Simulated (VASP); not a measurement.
# LaOs2 (Fd-3m) in VASP: single point with r2SCAN

Aim: the single point of LaOs2 with r2SCAN.

Program: VASP 6.6.1. These are calculated values, not measurements. Logs are shortened: lines on timing, memory, paths and dates and some standing lists are left out, and cuts for length are marked.

### Step 1. The cell of the first run

Symmetry: Fd-3m, No. 227, cubic system. The conventional cell has a = 7.868 Å, b = 7.868 Å, c = 7.868 Å, α = 90.00°, β = 90.00°, γ = 90.00°. Within 4.3 Å of La (site symmetry -43m) lie 12 Os at 3.26 Å and 4 La at 3.41 Å. Within 3.7 Å of Os (site symmetry -3m) lie 6 Os at 2.78 Å and 6 La at 3.26 Å.

### Step 2. Single point, r2SCAN

File POSCAR:

```
LaOs2
1.0
    0.0000000000      3.9337870000      3.9337870000
    3.9337870000      0.0000000000      3.9337870000
    3.9337870000      3.9337870000      0.0000000000
La Os
2 4
Direct
    0.0000000000      0.0000000000      0.0000000000
    0.2500000000      0.2500000000      0.2500000000
    0.6250000000      0.6250000000      0.6250000000
    0.1250000000      0.6250000000      0.6250000000
    0.6250000000      0.6250000000      0.1250000000
    0.6250000000      0.1250000000      0.6250000000
```

File INCAR.step1:

```
ALGO = Normal
EDIFF = 1E-4
ENCUT = 520
GGA = PE
ISMEAR = 1
LASPH = T
LCHARG = F
LREAL = F
LWAVE = T
NBANDS = 36
NELM = 100
PREC = Accurate
SIGMA = 0.1234
```

File INCAR.step2:

```
ALGO = Normal
EDIFF = 1E-6
ENCUT = 520
ISIF = 2
ISMEAR = 1
ISTART = 1
LASPH = T
LCHARG = F
LMIXTAU = T
LREAL = F
LWAVE = F
METAGGA = R2SCAN
NBANDS = 36
NELM = 100
PREC = Accurate
SIGMA = 0.1234
```

File KPOINTS:

```
k-points
0
Gamma
  6 6 6
```

Potentials or basis: VASP PAW PBE potentials, release 64 (La, Os).

On the command line:

```
cat potpaw_PBE.64/La/POTCAR potpaw_PBE.64/Os/POTCAR > POTCAR
cp INCAR.step1 INCAR
mpirun -np 1 vasp_std > vasp.out
cp INCAR.step2 INCAR
mpirun -np 1 vasp_std > vasp.out
```

OUTCAR:

```text
EDIFF = 1E-6
   ENCUT = 520
   ISIF = 2
   ISMEAR = 1
   ISTART = 1
   LASPH = T
   LREAL = F
   METAGGA = R2SCAN
   NELM = 100
   PREC = Accurate

 ion  position               nearest neighbor table
   1  0.000  0.000  0.000-   6 3.26   4 3.26   5 3.26   3 3.26   5 3.26   5 3.26   3 3.26   4 3.26
                             6 3.26   4 3.26   3 3.26   6 3.26   2 3.41   2 3.41   2 3.41   2 3.41
   2  0.250  0.250  0.250-   5 3.26   4 3.26   6 3.26   3 3.26   4 3.26   6 3.26   3 3.26   4 3.26
                             5 3.26   3 3.26   5 3.26   6 3.26   1 3.41   1 3.41   1 3.41   1 3.41
   3  0.625  0.625  0.625-   4 2.78   5 2.78   6 2.78   5 2.78   6 2.78   4 2.78   1 3.26   2 3.26
                             1 3.26   2 3.26   1 3.26   2 3.26
   4  0.125  0.625  0.625-   3 2.78   5 2.78   6 2.78   3 2.78   5 2.78   6 2.78   2 3.26   1 3.26
                             2 3.26   1 3.26   1 3.26   2 3.26
   5  0.625  0.625  0.125-   3 2.78   3 2.78   4 2.78   6 2.78   6 2.78   4 2.78   1 3.26   2 3.26
                             1 3.26   2 3.26   1 3.26   2 3.26
   6  0.625  0.125  0.625-   3 2.78   5 2.78   3 2.78   4 2.78   5 2.78   4 2.78   1 3.26   2 3.26
                             2 3.26   1 3.26   1 3.26   2 3.26

  LATTYP: Found a face centered cubic cell.
 ALAT       =     7.8675740000

  Lattice vectors:

 A1 = (   0.0000000000,   3.9337870000,   3.9337870000)
 A2 = (   3.9337870000,   0.0000000000,   3.9337870000)
 A3 = (   3.9337870000,   3.9337870000,   0.0000000000)

Analysis of symmetry for initial positions (statically):
=====================================================================
 Subroutine PRICEL returns:
 Original cell was already a primitive cell.

 Routine SETGRP: Setting up the symmetry group for a
 face centered cubic supercell.

 Subroutine GETGRP returns: Found 48 space group operations
 (whereof 24 operations were pure point group operations)
 out of a pool of 48 trial point group operations.

The static configuration has the point symmetry T_d .
 The point group associated with its full space group is O_h .

Analysis of symmetry for dynamics (positions and initial velocities):
=====================================================================
 Subroutine PRICEL returns:
 Original cell was already a primitive cell.

 Routine SETGRP: Setting up the symmetry group for a
 face centered cubic supercell.

 Subroutine GETGRP returns: Found 48 space group operations
 (whereof 24 operations were pure point group operations)
 out of a pool of 48 trial point group operations.

The dynamic configuration has the point symmetry T_d .
[... 104 lines left out ...]
   NFREE  =      0    steps in history (QN), initial steepest desc. (CG)
   ISIF   =      2    stress and relaxation
   ISYM   =      2    0-nonsym 1-usesym 2-fastsym
   POTIM  = 0.5000    time-step for ionic-motion
   TEBEG  =    0.0;   TEEND  =   0.0 temperature during run
   PSTRESS=    0.0 pullay stress
   NELECT =      54.0000    total number of electrons
   NUPDOWN=      -1.0000    fix difference up-down
   EMIN   =  10.00;   EMAX   =-10.00  energy-range for DOS
   EFERMI =   0.00;   METHOD = LEGACY
   ISMEAR =     1;   SIGMA  =   0.12  broadening in eV -4-tet -1-fermi 0-gaus
   EFERMI_NEDOS =   21; number of points for ismear=-14 and -15
   IALGO  =     38    algorithm
   IMIX   =      4    mixing-type and parameters
     AMIX     =   0.40;   BMIX     =  1.00
     AMIX_MAG =   1.60;   BMIX_MAG =  1.00
  volume/ion in A,a.u.               =      20.29       136.93
  Fermi-wavevector in a.u.,A,eV,Ry     =   1.248491  2.359305 21.207789  1.558729
  Thomas-Fermi vector in A             =   2.382575
   LORBIT       =      0    0 simple, 1 ext, 2 COOP (PROOUT), +10 PAW based schemes
   METAGGA = R2SCAN    functional components
   LHFCALC =     F    Hartree Fock is set to
   AEXX    =    0.0000 exact exchange contribution
   IVDW    =     0    specifies the selected vdW correction
   LEPSILON=     F    determine dielectric tensor
   LRPA    =     F    only Hartree local field effects (RPA)
 non-spin polarized calculation
 Methfessel and Paxton  Order N= 1 SIGMA  =   0.12
  energy-cutoff  :      520.00
  volume of cell :      121.75
 maximum number of plane-waves:      3302
 NGX is ok and might be reduce to    42
   NGX = 21   NGY = 21   NGZ = 21

 number of electron      53.9999995 magnetization

 Free energy of the ion-electron system (eV)
  ---------------------------------------------------
  ext. energy  EPLUGINS =         0.00000000
  ---------------------------------------------------
  free energy    TOTEN  =      -271.67184590 eV

  energy without entropy =     -271.67008737  energy(sigma->0) =     -271.67125973

 E-fermi :   8.4094     XC(G=0): -12.9598

 val. band max:        8.3996486407   @ k =   0.1667   0.1667   0.0000
 cond. band min:       8.4101238865   @ k =   0.3333   0.0000   0.0000
 fundamental gap:      0.0104752458
 Fermi energy:         8.4094385648

 k-point     1 :       0.0000    0.0000    0.0000
  band No.  band energies     occupation
      1     -24.6629      2.00000
      2     -24.2659      2.00000
      3      -8.3911      2.00000
      4      -8.3911      2.00000
      5      -8.3911      2.00000
      6      -7.5537      2.00000
[... 613 lines left out ...]
     35      11.4802      0.00000
     36      11.4803      0.00000

------------------------ aborting loop because EDIFF is reached ----------------------------------------

  FORCE on cell =-STRESS in cart. coord.  units (eV):
  Direction    XX          YY          ZZ          XY          YZ          ZX
  --------------------------------------------------------------------------------------
  -------------------------------------------------------------------------------------
  Total       -7.3146342     -7.3146342     -7.3146342      0.0000000     -0.0000000      0.0000000
  in kB      -96.2588511    -96.2588511    -96.2588511      0.0000000     -0.0000000      0.0000000
  external PRESSURE =     -96.2588511 kB  Pullay stress =       0.0000000 kB

 VOLUME and BASIS-vectors are now :
 -----------------------------------------------------------------------------
  energy-cutoff  :      520.00
  volume of cell :      121.75
      direct lattice vectors                 reciprocal lattice vectors
     0.000000000  3.933787000  3.933787000    -0.127103984  0.127103984  0.127103984
     3.933787000  0.000000000  3.933787000     0.127103984 -0.127103984  0.127103984
     3.933787000  3.933787000  0.000000000     0.127103984  0.127103984 -0.127103984

 POSITION                                       TOTAL-FORCE (eV/Angst)
 -----------------------------------------------------------------------------------
      0.00000      0.00000      0.00000        -0.000000     -0.000000     -0.000000
      1.96689      1.96689      1.96689         0.000000      0.000000      0.000000
      4.91723      4.91723      4.91723         0.000000     -0.000000     -0.000000
      4.91723      2.95034      2.95034         0.000000     -0.000000     -0.000000
      2.95034      2.95034      4.91723         0.000000     -0.000000     -0.000000
      2.95034      4.91723      2.95034         0.000000     -0.000000     -0.000000
 -----------------------------------------------------------------------------------
    total drift:                                0.000000      0.000000      0.000000

  FREE ENERGIE OF THE ION-ELECTRON SYSTEM (eV)
  ---------------------------------------------------
  free  energy   TOTEN  =      -271.6718459035 eV

  energy  without entropy=     -271.6700873698  energy(sigma->0) =     -271.67125973
```

OUTCAR.step1:

```text
EDIFF = 1E-4
   ENCUT = 520
   GGA = PE
   ISMEAR = 1
[... 858 lines left out ...]
      4.91723      4.91723      4.91723         0.000000     -0.000000      0.000000
      4.91723      2.95034      2.95034         0.000000     -0.000000      0.000000
      2.95034      2.95034      4.91723         0.000000     -0.000000      0.000000
      2.95034      4.91723      2.95034         0.000000     -0.000000      0.000000
 -----------------------------------------------------------------------------------
    total drift:                                0.000000      0.000000      0.000000

  FREE ENERGIE OF THE ION-ELECTRON SYSTEM (eV)
  ---------------------------------------------------
  free  energy   TOTEN  =       -54.8494450089 eV

  energy  without entropy=      -54.8471562128  energy(sigma->0) =      -54.84868208
```

Run time: 10 min. Hardware: 1 thread of Intel Xeon Platinum 8259CL at 2.50GHz (Skylake/Cascade Lake), shared host; peak memory 0.33 GiB.

What came out:

- Free energy: -271.6718 eV
- Pressure: -9.6 GPa
- Band gap on the k mesh: zero (bands 27 and 28 overlap by 0.59 eV)

Caveat: the cell stands under tension; the PAW data sets were made with another functional, which shifts forces and pressure a little; spin-orbit coupling is left out, which moves the levels of the heavy elements.
